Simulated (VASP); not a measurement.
# PtSe2 with r2SCAN: from relaxation to properties, part 4 of 5

What structure and properties does r2SCAN give PtSe2, and how near are they to the measured ones? The start is a cell from a database of measured crystal structures.

VASP 6.6.1, plane waves and PAW; the level of theory is named at each step.

So far, gap on the k-mesh (eV): step 2 (relaxing cell and atoms (r2SCAN)) 0.603; step 3 (second relaxation) 0.768; step 4 (single point with fields (r2SCAN)) 0.768; step 6 (density of states (r2SCAN)) 0.697. The relaxed cell has a = 3.722, c = 5.740 Å (conventional setting).

## 7. Vibrations at Γ (r2SCAN)

Level of this step: r2SCAN; plane waves and PAW (Pt, Se) (VASP).

Zone-centre modes test whether the atoms sit at a minimum within this cell. IBRION = 6 takes the force constants from differences of forces between displaced cells, so the forces must be tight.

Contents of INCAR:

```
SYSTEM = PtSe2
PREC = Accurate
ENCUT = 400
EDIFF = 1E-08
NELM = 100
ISMEAR = 0
SIGMA = 0.05
LREAL = .FALSE.
ALGO = Normal
METAGGA = R2SCAN
LASPH = .TRUE.
NBANDS = 17
LORBIT = 11
LWAVE = .FALSE.
LCHARG = .FALSE.
KPAR = 2
IBRION = 6
NFREE = 2
POTIM = 0.015
ISIF = 2
NSW = 1
```

Contents of POSCAR:

```
PtSe2
1.0
    3.7220097560      0.0000000000      0.0000000000
   -1.8610048780      3.2233550018      0.0000000000
    0.0000000000      0.0000000000      5.7396978028
Pt Se
1 2
Direct
    0.0000000000      0.0000000000      0.0000000000
    0.3333333333      0.6666666667      0.2279998373
    0.6666666667      0.3333333333      0.7720001627
```

Contents of KPOINTS:

```
Automatic mesh
0
Gamma
13 13 8
0 0 0
```

The projector-augmented-wave data sets are Pt and Se (PBE family, release 64).

Command:

```sh
> mpirun -np 2 vasp_std
```

Output:

```text
[... set-up lines as in an earlier step ...]
 entering main loop
       N       E                     dE             d eps       ncg     rms          rms(c)
DAV:   1     0.220892385232E+02    0.22089E+02   -0.87383E+03  5174   0.922E+02
DAV:   2    -0.836045544893E+02   -0.10569E+03   -0.10246E+03  6411   0.196E+02
DAV:   3    -0.876142695131E+02   -0.40097E+01   -0.39923E+01  6056   0.398E+01
DAV:   4    -0.876426302400E+02   -0.28361E-01   -0.28353E-01  6440   0.364E+00
DAV:   5    -0.876430093519E+02   -0.37911E-03   -0.37910E-03  6343   0.397E-01    0.129E+01
DAV:   6    -0.818110912036E+02    0.58319E+01   -0.82672E+00  5268   0.274E+01    0.869E+00
DAV:   7    -0.814708387799E+02    0.34025E+00   -0.12345E+00  5163   0.117E+01    0.421E+00
DAV:   8    -0.815049090406E+02   -0.34070E-01   -0.13179E-01  5530   0.264E+00    0.115E+00
DAV:   9    -0.814948893387E+02    0.10020E-01   -0.34718E-02  5533   0.205E+00    0.198E-01
DAV:  10    -0.814956392841E+02   -0.74995E-03   -0.48763E-03  6096   0.479E-01    0.903E-02
DAV:  11    -0.814956870759E+02   -0.47792E-04   -0.13852E-04  5744   0.950E-02    0.472E-02
DAV:  12    -0.814956773783E+02    0.96975E-05   -0.16829E-05  6221   0.268E-02    0.603E-03
DAV:  13    -0.814956775269E+02   -0.14858E-06   -0.44920E-07  6162   0.557E-03    0.221E-03
DAV:  14    -0.814956776418E+02   -0.11486E-06   -0.12702E-07  6143   0.324E-03    0.540E-04
DAV:  15    -0.814956777630E+02   -0.12125E-06   -0.93249E-09  4679   0.862E-04    0.233E-04
DAV:  16    -0.814956777484E+02    0.14566E-07   -0.11513E-09  2846   0.293E-04    0.885E-05
DAV:  17    -0.814956777327E+02    0.15714E-07   -0.25827E-10  2757   0.138E-04    0.311E-05
DAV:  18    -0.814956777383E+02   -0.55948E-08   -0.54438E-11  2702   0.736E-05
   1 F= -.81495678E+02 E0= -.81495678E+02  d E =-.201296E-16
 Found     4 degrees of freedom:
 Finite differences POTIM= 0.01500 DOF=   4
 bond charge predicted
       N       E                     dE             d eps       ncg     rms          rms(c)
DAV:   1    -0.814897561520E+02    0.59216E-02   -0.12560E+00 12711   0.596E+00    0.166E-01
DAV:   2    -0.814939807063E+02   -0.42246E-02   -0.17189E-02 13484   0.915E-01    0.110E-01
DAV:   3    -0.814939576827E+02    0.23024E-04   -0.44515E-04 16477   0.139E-01    0.815E-02
DAV:   4    -0.814939949080E+02   -0.37225E-04   -0.62285E-04 13424   0.147E-01    0.202E-02
DAV:   5    -0.814939845622E+02    0.10346E-04   -0.25224E-05 13504   0.344E-02    0.119E-02
DAV:   6    -0.814939811457E+02    0.34165E-05   -0.11626E-05 13941   0.192E-02    0.336E-03
DAV:   7    -0.814939812586E+02   -0.11291E-06   -0.22787E-06 15264   0.868E-03    0.149E-03
DAV:   8    -0.814939812239E+02    0.34719E-07   -0.34734E-07 13773   0.345E-03    0.551E-04
DAV:   9    -0.814939812262E+02   -0.23492E-08   -0.14342E-08  9276   0.821E-04
   2 F= -.81493981E+02 E0= -.81493981E+02  d E =-.211916E-16
[...]
3 F= -.81493981E+02 E0= -.81493981E+02  d E =-.214299E-16
[...]
4 F= -.81493773E+02 E0= -.81493773E+02  d E =-.320956E-16
[...]
5 F= -.81493773E+02 E0= -.81493773E+02  d E =-.321757E-16
[...]
6 F= -.81494741E+02 E0= -.81494741E+02  d E =-.197258E-16
[...]
7 F= -.81494741E+02 E0= -.81494741E+02  d E =-.198022E-16
[...]
8 F= -.81494526E+02 E0= -.81494526E+02  d E =-.912079E-17
 Finite differences progress:
  Degree of freedom:   4/  4
  Displacement:        1/  2
  Total:               7/  8
 bond charge predicted
       N       E                     dE             d eps       ncg     rms          rms(c)
DAV:   1    -0.814900504867E+02    0.44754E-02   -0.74651E-01  5008   0.477E+00    0.355E-01
DAV:   2    -0.814944155598E+02   -0.43651E-02   -0.22414E-02  5849   0.905E-01    0.146E-01
DAV:   3    -0.814944606121E+02   -0.45052E-04   -0.22457E-04  6250   0.140E-01    0.812E-02
DAV:   4    -0.814944808289E+02   -0.20217E-04   -0.39651E-05  5948   0.592E-02    0.313E-02
DAV:   5    -0.814944878038E+02   -0.69749E-05   -0.12177E-05  6014   0.319E-02    0.537E-03
DAV:   6    -0.814944877215E+02    0.82316E-07   -0.14151E-06  5928   0.803E-03    0.169E-03
DAV:   7    -0.814944877889E+02   -0.67391E-07   -0.76627E-08  6424   0.205E-03    0.718E-04
DAV:   8    -0.814944878656E+02   -0.76724E-07   -0.99354E-09  4304   0.756E-04    0.229E-04
DAV:   9    -0.814944878923E+02   -0.26692E-07   -0.25626E-09  2784   0.385E-04    0.321E-05
DAV:  10    -0.814944878915E+02    0.80331E-09   -0.22810E-10  2694   0.111E-04
   9 F= -.81494488E+02 E0= -.81494488E+02  d E =-.668153E-16
 Finite differences progress:
  Degree of freedom:   4/  4
  Displacement:        2/  2
  Total:               8/  8
```

Wall time 30 min (2 MPI ranks of AMD EPYC 9R45, shared host); peak memory 1.7 GiB.

Parts of OUTCAR (step 7):

```text
   k-points           NKPTS =    147   k-points in BZ     NKDIM =    147   number of bands    NBANDS=     17

   NELECT =      22.0000    total number of electrons

 E-fermi :   4.7848

 k-point     1 :       0.0000    0.0000    0.0000
  band No.  band energies     occupation
    ...
      7       0.7900      2.00000
      8       2.2497      2.00000
      9       3.8141      2.00000
     10       3.8141      2.00000
     11       4.4915      2.00000
     12       6.8125      0.00000
     13       6.8125      0.00000
     14       9.2962      0.00000
     15       9.6110      0.00000
     16      12.7583      0.00000
    ...

  Total        0.1576856      0.1576856      0.2620614      0.0000000      0.0000000      0.0000000
  in kB        3.6688320      3.6688320      6.0973188      0.0000000      0.0000000      0.0000000
  external PRESSURE =       4.4783276 kB  Pullay stress =       0.0000000 kB

 POSITION                                       TOTAL-FORCE (eV/Angst)
 -----------------------------------------------------------------------------------
      0.00000      0.00000      0.00000         0.000000     -0.000000     -0.128809
     -0.00000      2.14890      1.29365        -0.000000      0.000000      0.159690
      1.86100      1.07445      4.43105        -0.000000     -0.000000     -0.030881
 -----------------------------------------------------------------------------------
    total drift:                                0.000000      0.000000     -0.000032

  FREE ENERGIE OF THE ION-ELECTRON SYSTEM (eV)
  ---------------------------------------------------
  free  energy   TOTEN  =       -81.4944878915 eV

  energy  without entropy=      -81.4944878915  energy(sigma->0) =      -81.49448789

 Eigenvectors and eigenvalues of the dynamical matrix
 ----------------------------------------------------

   1 f  =    6.885683 THz    43.264020 2PiTHz  229.681650 cm-1    28.476882 meV
             X         Y         Z           dx          dy          dz
      0.000000  0.000000  0.000000    -0.000000   -0.000000   -0.668516
     -0.000000  2.148903  1.308650     0.000000    0.000000    0.525874
      1.861005  1.074452  4.431048     0.000000    0.000000    0.525874

   2 f  =    6.501091 THz    40.847557 2PiTHz  216.853040 cm-1    26.886338 meV
             X         Y         Z           dx          dy          dz
      0.000000  0.000000  0.000000     0.668898   -0.000001   -0.000000
     -0.000000  2.148903  1.308650    -0.525631    0.000001   -0.000000
      1.861005  1.074452  4.431048    -0.525631    0.000001    0.000000

   3 f  =    6.501091 THz    40.847557 2PiTHz  216.853040 cm-1    26.886338 meV
             X         Y         Z           dx          dy          dz
      0.000000  0.000000  0.000000    -0.000001   -0.668898    0.000000
     -0.000000  2.148903  1.308650     0.000001    0.525631   -0.000000
      1.861005  1.074452  4.431048     0.000001    0.525631   -0.000000

   4 f  =    6.179861 THz    38.829212 2PiTHz  206.137976 cm-1    25.557840 meV
             X         Y         Z           dx          dy          dz
      0.000000  0.000000  0.000000     0.000000    0.000000    0.000000
     -0.000000  2.148903  1.308650    -0.000000   -0.000000    0.707107
      1.861005  1.074452  4.431048    -0.000000   -0.000000   -0.707107

   5 f  =    5.309728 THz    33.362007 2PiTHz  177.113474 cm-1    21.959262 meV
             X         Y         Z           dx          dy          dz
      0.000000  0.000000  0.000000    -0.000000   -0.000000   -0.000000
     -0.000000  2.148903  1.308650     0.707107   -0.000001    0.000000
      1.861005  1.074452  4.431048    -0.707107    0.000001   -0.000000

   6 f  =    5.309728 THz    33.362007 2PiTHz  177.113474 cm-1    21.959262 meV
             X         Y         Z           dx          dy          dz
      0.000000  0.000000  0.000000     0.000000   -0.000000   -0.000000
     -0.000000  2.148903  1.308650     0.000001    0.707107   -0.000000
      1.861005  1.074452  4.431048    -0.000001   -0.707107    0.000000

   7 f/i=    0.000383 THz     0.002408 2PiTHz    0.012785 cm-1     0.001585 meV
             X         Y         Z           dx          dy          dz
      0.000000  0.000000  0.000000    -0.578897    0.466320   -0.000000
     -0.000000  2.148903  1.308650    -0.368341    0.296710   -0.000000
      1.861005  1.074452  4.431048    -0.368341    0.296710   -0.000000

   8 f/i=    0.000383 THz     0.002408 2PiTHz    0.012785 cm-1     0.001585 meV
             X         Y         Z           dx          dy          dz
      0.000000  0.000000  0.000000    -0.466320   -0.578897   -0.000000
     -0.000000  2.148903  1.308650    -0.296710   -0.368341   -0.000000
      1.861005  1.074452  4.431048    -0.296710   -0.368341   -0.000000

   9 f/i=    0.003129 THz     0.019661 2PiTHz    0.104376 cm-1     0.012941 meV
             X         Y         Z           dx          dy          dz
      0.000000  0.000000  0.000000    -0.000000    0.000000    0.743698
     -0.000000  2.148903  1.308650    -0.000000    0.000000    0.472712
      1.861005  1.074452  4.431048    -0.000000    0.000000    0.472712

 ELASTIC MODULI CONTR FROM IONIC RELAXATION (kBar)
 Direction    XX          YY          ZZ          XY          YZ          ZX
 --------------------------------------------------------------------------------
 XX        -656.3779   -324.4471   -659.8253      0.0000    333.2008     -0.0000
 YY        -324.4471   -656.3779   -659.8253     -0.0000   -333.2008      0.0000
 ZZ        -659.8253   -659.8253   -887.7615      0.0000      0.0000     -0.0000
 XY           0.0000     -0.0000      0.0000   -165.9654     -0.0000    333.2010
 YZ         333.2008   -333.2008      0.0000     -0.0000   -668.9514      0.0000
 ZX          -0.0000      0.0000     -0.0000    333.2010      0.0000   -668.9522
 --------------------------------------------------------------------------------

[... 6 parts as in an earlier step ...]

[... 10 further parts left out ...]
```

CONTCAR:

```
PtSe2
   1.00000000000000
     3.7220097559999998    0.0000000000000000    0.0000000000000000
    -1.8610048779999999    3.2233550017999999    0.0000000000000000
     0.0000000000000000    0.0000000000000000    5.7396978028000003
  Pt              Se
     1     2
Direct
     0.0000000000000000    0.0000000000000000    0.0000000000000000
     0.3333333332999971    0.6666666667000031    0.2253864592938095
     0.6666666667000030    0.3333333332999970    0.7720001627000030
```

The last energy, forces, stress and levels in OUTCAR belong to the last displaced cell, not to the cell of POSCAR.

Numbers from this step:

```
bands                     : 17
irreducible k-points      : 147
pressure of the cell      : -0.001494 GPa
largest force of the cell : 0.001732 eV/Å
```

Transverse limit, no LO-TO splitting. The modes at Γ (shares of kinetic energy by element, %):

| mode | frequency (cm⁻¹) | symmetry | Pt % | Se % |
| --- | --- | --- | --- | --- |
| 1 | -0.1 | acoustic | 55 | 45 |
| 2 | 0.0 | acoustic | 55 | 45 |
| 3 | 0.0 | acoustic | 55 | 45 |
| 4 | 177.1 | Eg | 0 | 100 |
| 5 | 177.1 | Eg | 0 | 100 |
| 6 | 206.1 | A1g | 0 | 100 |
| 7 | 216.9 | Eu | 45 | 55 |
| 8 | 216.9 | Eu | 45 | 55 |
| 9 | 229.7 | A2u | 45 | 55 |

Displacements in mode 4 (177.1 cm⁻¹), the largest set to 1:
```
Pt1  0.00  0.00  0.00
Se2  0.00  1.00  0.00
Se3  0.00 -1.00  0.00
```

Displacements in mode 7 (216.9 cm⁻¹), the largest set to 1:
```
Pt1  0.00 -0.81  0.00
Se2  0.00  1.00  0.00
Se3  0.00  1.00  0.00
```

The three acoustic modes lie within 0.1 cm⁻¹ of zero, and all others are real. By the characters of their eigenvectors the optical modes sort into (cm⁻¹) Raman active: Eg 177, A1g 206; infrared active: Eu 217, A2u 230. With a centre of inversion no mode is active in both.

(Continued in part 5 of 5.)

[Lines on the potential files, build, host, timing and source positions are cut from VASP's logs without a mark.]

[Logs are printed without paths, hosts, clocks, repeated set-up lines and the standing remarks that a program may print on its own settings, such as how far it seeks lower states.]

[Hosts, paths, dates, database ids (printed as entryN), source tags and the programs' standing remarks are cut or masked in the printed files.]

[A measured line is paired with the nearest computed mode of its activity, which favours agreement.]

[In band tables of VASP the shares of atoms and orbitals are scaled to a sum of 1 inside the atoms' spheres.]
